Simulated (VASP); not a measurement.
# Rh4S7 (a cell with a defect) in VASP: notebook

The runs below take Rh4S7 (a cell with a defect) through single point, with PBEsol.

Everything below comes from runs of VASP 6.6.1. Logs are shortened: lines on timing, memory, paths and dates and some standing lists are left out, and cuts for length are marked.

## (1) The cell of the first run

The cell holds a defect, 11 atoms: a = 5.586 Å, b = 5.586 Å, c = 5.586 Å, α = 90.00°, β = 90.00°, γ = 90.00°.

## (2) Single point, PBEsol

File INCAR:

```
SYSTEM = Rh4S7
PREC = Accurate
ENCUT = 520
EDIFF = 1E-6
ISMEAR = -1
SIGMA = 0.1
LREAL = .False.
LASPH = .True.
NELM = 100
ALGO = Normal
ISIF = 2
LWAVE = .False.
LCHARG = .False.
GGA = PS
NBANDS = 62
```

File KPOINTS:

```
Automatic mesh
0
Gamma
  3 3 3
  0 0 0
```

File POSCAR:

```
Rh4S7
1.0
    5.5860844900      0.0000000000      0.0000000000
    0.0000000000      5.5860844900      0.0000000000
    0.0000000000      0.0000000000      5.5860844900
S Rh
7 4
Direct
    0.3753586262      0.3868534398      0.3942489599
    0.1059876558      0.6240584091      0.8876512715
    0.9196293055      0.0797990078      0.5806009569
    0.6125605522      0.8934402995      0.1248618780
    0.6093133761      0.6172393214      0.6136267731
    0.8866047423      0.3901075975      0.1180426113
    0.3821798621      0.1128235710      0.8909136639
   -0.0073298211      0.0071203721     -0.0007182133
    0.5009431929      0.0067526727      0.5079300188
    0.4967493787      0.5026732061      0.0034806133
   -0.0077059343      0.4984777808      0.5075510414
```

Potentials or basis: VASP PAW PBE potentials, release 64 (S, Rh_pv).

Started as:

```
> cat potpaw_PBE.64/S/POTCAR potpaw_PBE.64/Rh_pv/POTCAR > POTCAR
> mpirun -np 1 vasp_std > vasp.out
```

OUTCAR:

```text
SYSTEM = Rh4S7
   PREC = Accurate
   ENCUT = 520
   EDIFF = 1E-6
   ISMEAR = -1
   LREAL = .False.
   LASPH = .True.
   NELM = 100
   ISIF = 2
   GGA = PS

 ion  position               nearest neighbor table
   1  0.375  0.387  0.394-   5 2.21  11 2.32   9 2.32  10 2.38
   2  0.106  0.624  0.888-   6 2.21   8 2.32  11 2.32  10 2.38
   3  0.920  0.080  0.581-  11 2.41   8 2.41   9 2.41
   4  0.613  0.893  0.125-   7 2.21   9 2.32   8 2.32  10 2.38
   5  0.609  0.617  0.614-   1 2.21  11 2.32   9 2.33  10 2.36
   6  0.887  0.390  0.118-   2 2.21   8 2.32  11 2.33  10 2.36
   7  0.382  0.113  0.891-   4 2.21   9 2.32   8 2.33  10 2.36
   8  0.993  0.007  0.999-   6 2.32   2 2.32   4 2.32   7 2.33   3 2.41
   9  0.501  0.007  0.508-   7 2.32   4 2.32   1 2.32   5 2.33   3 2.41
  10  0.497  0.503  0.003-   7 2.36   5 2.36   6 2.36   4 2.38   2 2.38   1 2.38
  11  0.992  0.498  0.508-   5 2.32   1 2.32   2 2.32   6 2.33   3 2.41

  LATTYP: Found a simple cubic cell.
 ALAT       =     5.5860844900

  Lattice vectors:

 A1 = (   5.5860844900,   0.0000000000,   0.0000000000)
 A2 = (   0.0000000000,   5.5860844900,   0.0000000000)
 A3 = (   0.0000000000,   0.0000000000,   5.5860844900)

Analysis of symmetry for initial positions (statically):
=====================================================================
 Subroutine PRICEL returns:
 Original cell was already a primitive cell.

 Routine SETGRP: Setting up the symmetry group for a
 simple cubic supercell.

 Subroutine GETGRP returns: Found  1 space group operations
 (whereof  1 operations were pure point group operations)
 out of a pool of 48 trial point group operations.

The static configuration has the point symmetry C_1 .

Analysis of symmetry for dynamics (positions and initial velocities):
=====================================================================
 Subroutine PRICEL returns:
 Original cell was already a primitive cell.

 Routine SETGRP: Setting up the symmetry group for a
 simple cubic supercell.

 Subroutine GETGRP returns: Found  1 space group operations
 (whereof  1 operations were pure point group operations)
 out of a pool of 48 trial point group operations.

The dynamic configuration has the point symmetry C_1 .

 Subroutine INISYM returns: Found  1 space group operations
 (whereof  1 operations are pure point group operations),
 and found     1 'primitive' translations

----------------------------------------------------------------------------------------

                                     Primitive cell

  volume of cell :     174.3101

  direct lattice vectors                    reciprocal lattice vectors
     5.586084490  0.000000000  0.000000000     0.179016268  0.000000000  0.000000000
     0.000000000  5.586084490  0.000000000     0.000000000  0.179016268  0.000000000
     0.000000000  0.000000000  5.586084490     0.000000000  0.000000000  0.179016268

  length of vectors
     5.586084490  5.586084490  5.586084490     0.179016268  0.179016268  0.179016268

  position of ions in fractional coordinates (direct lattice)
     0.375358626  0.386853440  0.394248960
     0.105987656  0.624058409  0.887651271
     0.919629306  0.079799008  0.580600957
     0.612560552  0.893440300  0.124861878
     0.609313376  0.617239321  0.613626773
     0.886604742  0.390107597  0.118042611
     0.382179862  0.112823571  0.890913664
     0.992670179  0.007120372  0.999281787
     0.500943193  0.006752673  0.507930019
     0.496749379  0.502673206  0.003480613
     0.992294066  0.498477781  0.507551041

  ion indices of the primitive-cell ions
   primitive index   ion index
                 1           1
                 2           2
                 3           3
                 4           4
                 5           5
                 6           6
                 7           7
                 8           8
                 9           9
                10          10
                11          11

----------------------------------------------------------------------------------------

 KPOINTS: Automatic mesh

Automatic generation of k-mesh.
 Grid dimensions read from file:
 generate k-points for:    3    3    3

 Generating k-lattice:

  Cartesian coordinates                     Fractional coordinates (reciprocal lattice)
     0.059672089  0.000000000  0.000000000     0.333333333  0.000000000  0.000000000
     0.000000000  0.059672089  0.000000000     0.000000000  0.333333333  0.000000000
     0.000000000  0.000000000  0.059672089     0.000000000  0.000000000  0.333333333

  Length of vectors
     0.059672089  0.059672089  0.059672089

  Shift w.r.t. Gamma in fractional coordinates (k-lattice)
     0.000000000  0.000000000  0.000000000

 Subroutine IBZKPT returns following result:
 ===========================================

 Found     14 irreducible k-points:

 Following reciprocal coordinates:
            Coordinates               Weight
  0.000000  0.000000  0.000000      1.000000
  0.333333  0.000000  0.000000      2.000000
  0.000000  0.333333  0.000000      2.000000
  0.000000  0.000000  0.333333      2.000000
  0.333333  0.333333  0.000000      2.000000
  0.000000  0.333333  0.333333      2.000000
  0.333333  0.000000  0.333333      2.000000
 -0.333333  0.333333  0.000000      2.000000
 -0.333333  0.000000  0.333333      2.000000
  0.000000 -0.333333  0.333333      2.000000
  0.333333  0.333333  0.333333      2.000000
 -0.333333  0.333333  0.333333      2.000000
 -0.333333 -0.333333  0.333333      2.000000
  0.333333 -0.333333  0.333333      2.000000
   k-points           NKPTS =     14   k-points in BZ     NKDIM =     14   number of bands    NBANDS=     62
   number of dos      NEDOS =    301   number of ions     NIONS =     11
   total plane-waves  NPLWV =  74088
   dimension x,y,z NGX =    42 NGY =   42 NGZ =   42
   dimension x,y,z NGXF=    84 NGYF=   84 NGZF=   84
   ions per type =               7   4
   NGX,Y,Z   is equivalent  to a cutoff of  12.50, 12.50, 12.50 a.u.
   NGXF,Y,Z  is equivalent  to a cutoff of  25.00, 25.00, 25.00 a.u.
 SYSTEM =  Rh4S7
   PREC   = accura    normal or accurate (medium, high low for compatibility)
   ISTART =      0    job   : 0-new  1-cont  2-samecut
   ICHARG =      2    charge: 1-file 2-atom 10-const
   ISPIN  =      1    spin polarized calculation?
   LNONCOLLINEAR =      F non collinear calculations
   LSORBIT =      F    spin-orbit coupling
   LASPH  =      T    aspherical Exc in radial PAW
   ENCUT  =  520.0 eV  38.22 Ry    6.18 a.u.  10.39 10.39 10.39*2*pi/ulx,y,z
   NELM   =    100;   NELMIN=  2; NELMDL= -5     # of ELM steps
   EDIFF  = 0.1E-05   stopping-criterion for ELM
   LREAL  =      F    real-space projection
   EDIFFG = 0.1E-04   stopping-criterion for IOM
   NSW    =      0    number of steps for IOM
   IBRION =     -1    ionic relax: 0-MD 1-quasi-New 2-CG
   NFREE  =      0    steps in history (QN), initial steepest desc. (CG)
   ISIF   =      2    stress and relaxation
   ISYM   =      2    0-nonsym 1-usesym 2-fastsym
   POTIM  = 0.5000    time-step for ionic-motion
   TEBEG  =    0.0;   TEEND  =   0.0 temperature during run
   PSTRESS=    0.0 pullay stress
   NELECT =     102.0000    total number of electrons
   NUPDOWN=      -1.0000    fix difference up-down
   EMIN   =  10.00;   EMAX   =-10.00  energy-range for DOS
   EFERMI =   0.00;   METHOD = LEGACY
   ISMEAR =    -1;   SIGMA  =   0.10  broadening in eV -4-tet -1-fermi 0-gaus
   EFERMI_NEDOS =   21; number of points for ismear=-14 and -15
   IALGO  =     38    algorithm
   IMIX   =      4    mixing-type and parameters
     AMIX     =   0.40;   BMIX     =  1.00
     AMIX_MAG =   1.60;   BMIX_MAG =  1.00
  volume/ion in A,a.u.               =      15.85       106.94
  Fermi-wavevector in a.u.,A,eV,Ry     =   1.369307  2.587614 25.510934  1.875001
  Thomas-Fermi vector in A             =   2.495194
   LORBIT       =      0    0 simple, 1 ext, 2 COOP (PROOUT), +10 PAW based schemes
   GGA     = PS    functional components
   LHFCALC =     F    Hartree Fock is set to
   AEXX    =    0.0000 exact exchange contribution
   IVDW    =     0    specifies the selected vdW correction
   LEPSILON=     F    determine dielectric tensor
   LRPA    =     F    only Hartree local field effects (RPA)
 non-spin polarized calculation
  energy-cutoff  :      520.00
  volume of cell :      174.31
 maximum number of plane-waves:      4701
 NGX is ok and might be reduce to    42
   NGX = 21   NGY = 21   NGZ = 21

 number of electron     102.0000002 magnetization

 Free energy of the ion-electron system (eV)
  ---------------------------------------------------
  ext. energy  EPLUGINS =         0.00000000
  ---------------------------------------------------
  free energy    TOTEN  =       -68.16652110 eV

  energy without entropy =      -67.96814416  energy(sigma->0) =      -68.06733263

 E-fermi :   8.9848     XC(G=0): -11.7484

 val. band max:        8.9524558261   @ k =   0.0000   0.0000   0.3333
 cond. band min:       8.9898232246   @ k =   0.0000  -0.3333   0.3333
 fundamental gap:      0.0373673985
 Fermi energy:         8.9848362251

 k-point     1 :       0.0000    0.0000    0.0000
  band No.  band energies     occupation
      1     -38.5775      2.00000
      2     -38.5775      2.00000
      3     -38.3815      2.00000
      4     -38.1399      2.00000
      5     -38.1397      2.00000
      6     -38.1347      2.00000
[... 54 lines left out ...]
     61      12.9675      0.00000
     62      14.7186      0.00000

 k-point     2 :       0.3333    0.0000    0.0000
  band No.  band energies     occupation
      1     -38.5775      2.00000
      2     -38.5775      2.00000
      3     -38.3814      2.00000
      4     -38.1398      2.00000
      5     -38.1386      2.00000
      6     -38.1358      2.00000
[... 769 lines left out ...]
     61      12.9754      0.00000
     62      13.8735      0.00000

 k-point    14 :       0.3333   -0.3333    0.3333
  band No.  band energies     occupation
      1     -38.5776      2.00000
      2     -38.5775      2.00000
      3     -38.3815      2.00000
      4     -38.1412      2.00000
      5     -38.1371      2.00000
      6     -38.1361      2.00000
[... 54 lines left out ...]
     61      12.9754      0.00000
     62      13.8736      0.00000

------------------------ aborting loop because EDIFF is reached ----------------------------------------

  FORCE on cell =-STRESS in cart. coord.  units (eV):
  Direction    XX          YY          ZZ          XY          YZ          ZX
  --------------------------------------------------------------------------------------
  -------------------------------------------------------------------------------------
  Total       -2.6531838     -2.6528952     -2.6516876      1.1399876     -1.1398685      1.1410519
  in kB      -24.3868338    -24.3841815    -24.3730811     10.4782364    -10.4771424     10.4880197
  external PRESSURE =     -24.3813655 kB  Pullay stress =       0.0000000 kB

 VOLUME and BASIS-vectors are now :
 -----------------------------------------------------------------------------
  energy-cutoff  :      520.00
  volume of cell :      174.31
      direct lattice vectors                 reciprocal lattice vectors
     5.586084490  0.000000000  0.000000000     0.179016268  0.000000000  0.000000000
     0.000000000  5.586084490  0.000000000     0.000000000  0.179016268  0.000000000
     0.000000000  0.000000000  5.586084490     0.000000000  0.000000000  0.179016268

 POSITION                                       TOTAL-FORCE (eV/Angst)
 -----------------------------------------------------------------------------------
      2.09679      2.16100      2.20231         0.014353      0.012661      0.010946
      0.59206      3.48604      4.95850        -0.011568     -0.014165      0.012801
      5.13713      0.44576      3.24329        -0.003894      0.003682      0.003469
      3.42181      4.99083      0.69749        -0.012391      0.011209     -0.013952
      3.40368      3.44795      3.42777        -0.011189     -0.016032     -0.008972
      4.95265      2.17917      0.65940         0.008650      0.011301     -0.016131
      2.13489      0.63024      4.97672         0.016235     -0.009121      0.011143
      5.54514      0.03978      5.58207        -0.001038      0.000563     -0.000911
      2.79831      0.03772      2.83734         0.001201      0.000922      0.000446
      2.77488      2.80798      0.01944        -0.000180      0.000101      0.000027
      5.54304      2.78454      2.83522        -0.000179     -0.001121      0.001134
 -----------------------------------------------------------------------------------
    total drift:                                0.000067      0.000288      0.000162

  FREE ENERGIE OF THE ION-ELECTRON SYSTEM (eV)
  ---------------------------------------------------
  free  energy   TOTEN  =       -68.1665211010 eV

  energy  without entropy=      -67.9681441630  energy(sigma->0) =      -68.06733263
```

Run time: 97 s. Hardware: 1 thread of AMD EPYC 9R45 (Zen 5), shared host; peak memory 0.27 GiB.

What came out:

```
Free energy            : -68.1665 eV
Pressure               : -2.4 GPa
Largest force          : 0.022 eV/Å
Band gap on the k mesh : zero (bands 51 and 52 overlap by 0.61 eV)
```

Forces in eV/Å, atoms in the order of the input:
```
S    0.014  0.013  0.011
S   -0.012 -0.014  0.013
S   -0.004  0.004  0.003
S   -0.012  0.011 -0.014
S   -0.011 -0.016 -0.009
S    0.009  0.011 -0.016
S    0.016 -0.009  0.011
Rh  -0.001  0.001 -0.001
Rh   0.001  0.001  0.000
Rh   0.000  0.000  0.000
Rh   0.000 -0.001  0.001
```

Stress tensor (GPa, compression positive):
```
-2.44  1.05  1.05
 1.05 -2.44 -1.05
 1.05 -1.05 -2.44
```

Levels at points of the mesh, in eV from the Fermi level:
```
           k point  band 46  band 47  band 48  band 49  band 50  band 51  band 52  band 53  band 54  band 55
(0.00, 0.00, 0.00)    -2.17    -2.17    -2.14    -1.53    -1.12    -0.60    -0.60    -0.13     0.39     0.39
```

Caveat: the k points lie up to 0.37 Å⁻¹ apart, too coarse for converged energies and pressures of a metal; the PAW data sets were made with another functional, which shifts forces and pressure a little.

## (3) Single point, PBEsol

File INCAR:

```
SYSTEM = Rh4S7
  PREC = Accurate
  ENCUT = 520
  EDIFF = 1E-6
  ISMEAR = -1
  SIGMA = 0.1
  LREAL = .FALSE.
  LASPH = .TRUE.
  NELM = 100
  ALGO = Normal
  ISIF = 2
  LWAVE = .FALSE.
  LCHARG = .FALSE.
  GGA = PS
  NBANDS = 62
```

File KPOINTS:

```
Automatic mesh
0
G
  3 3 3
  0 0 0
```

File POSCAR:

```
Rh4S7
1.0
    5.5860844900      0.0000000000      0.0000000000
    0.0000000000      5.5860844900      0.0000000000
    0.0000000000      0.0000000000      5.5860844900
S Rh
7 4
Direct
    0.3804179840      0.3883206571      0.3938311359
    0.1061903022      0.6189985143      0.8889077866
    0.9597917843      0.0396331277      0.5402107694
    0.6111072982      0.8932453508      0.1195916390
    0.6120075710      0.6147952123      0.6120797145
    0.8879410988      0.3874098224      0.1153835036
    0.3846316689      0.1114934801      0.8880025014
   -0.0053599261      0.0043565399     -0.0047890432
    0.5047977711      0.0047901173      0.5049476078
    0.4972438217      0.5021866399      0.0027765423
   -0.0049379847      0.4946273199      0.5053776048
```

Potentials or basis: VASP PAW PBE potentials, release 64 (S, Rh_pv).

Started as:

```
> cat potpaw_PBE.64/S/POTCAR potpaw_PBE.64/Rh_pv/POTCAR > POTCAR
> mpirun -np 1 vasp_std > vasp.out
```

Wall time 99 s (1 thread of AMD EPYC 9R45 (Zen 5), shared host); peak memory 0.27 GiB.

It converged, with:

* Free energy: -68.0583 eV
* Pressure: -3.7 GPa
* Largest force: 0.454 eV/Å
* Band gap on the k mesh: zero (bands 51 and 52 overlap by 1.28 eV)

Forces on the atoms (eV/Å):
```
S    0.062  0.000  0.029
S   -0.030 -0.062  0.000
S   -0.262  0.262  0.263
S    0.000  0.029 -0.062
S   -0.002 -0.074 -0.041
S    0.041  0.003 -0.074
S    0.074 -0.041  0.002
Rh   0.026 -0.012 -0.061
Rh   0.061 -0.026 -0.012
Rh   0.018 -0.018 -0.018
Rh   0.012 -0.061 -0.026
```

Stress tensor (GPa, compression positive):
```
-3.72  1.95  1.95
 1.95 -3.72 -1.95
 1.95 -1.95 -3.72
```

Levels at points of the mesh, in eV from the Fermi level:
```csv
k point,band 47,band 48,band 49,band 50,band 51,band 52,band 53,band 54,band 55,band 56
"(0.00, 0.00, 0.00)",-2.00,-1.96,-1.96,-1.22,-1.15,-1.15,0.01,0.42,0.42,1.75
```

Caveat: the k points lie up to 0.37 Å⁻¹ apart, too coarse for converged energies and pressures of a metal; the PAW data sets were made with another functional, which shifts forces and pressure a little.

[end of part 1 of 2]

The gap in the log of VASP goes by the Fermi energy; the results here count the filled bands.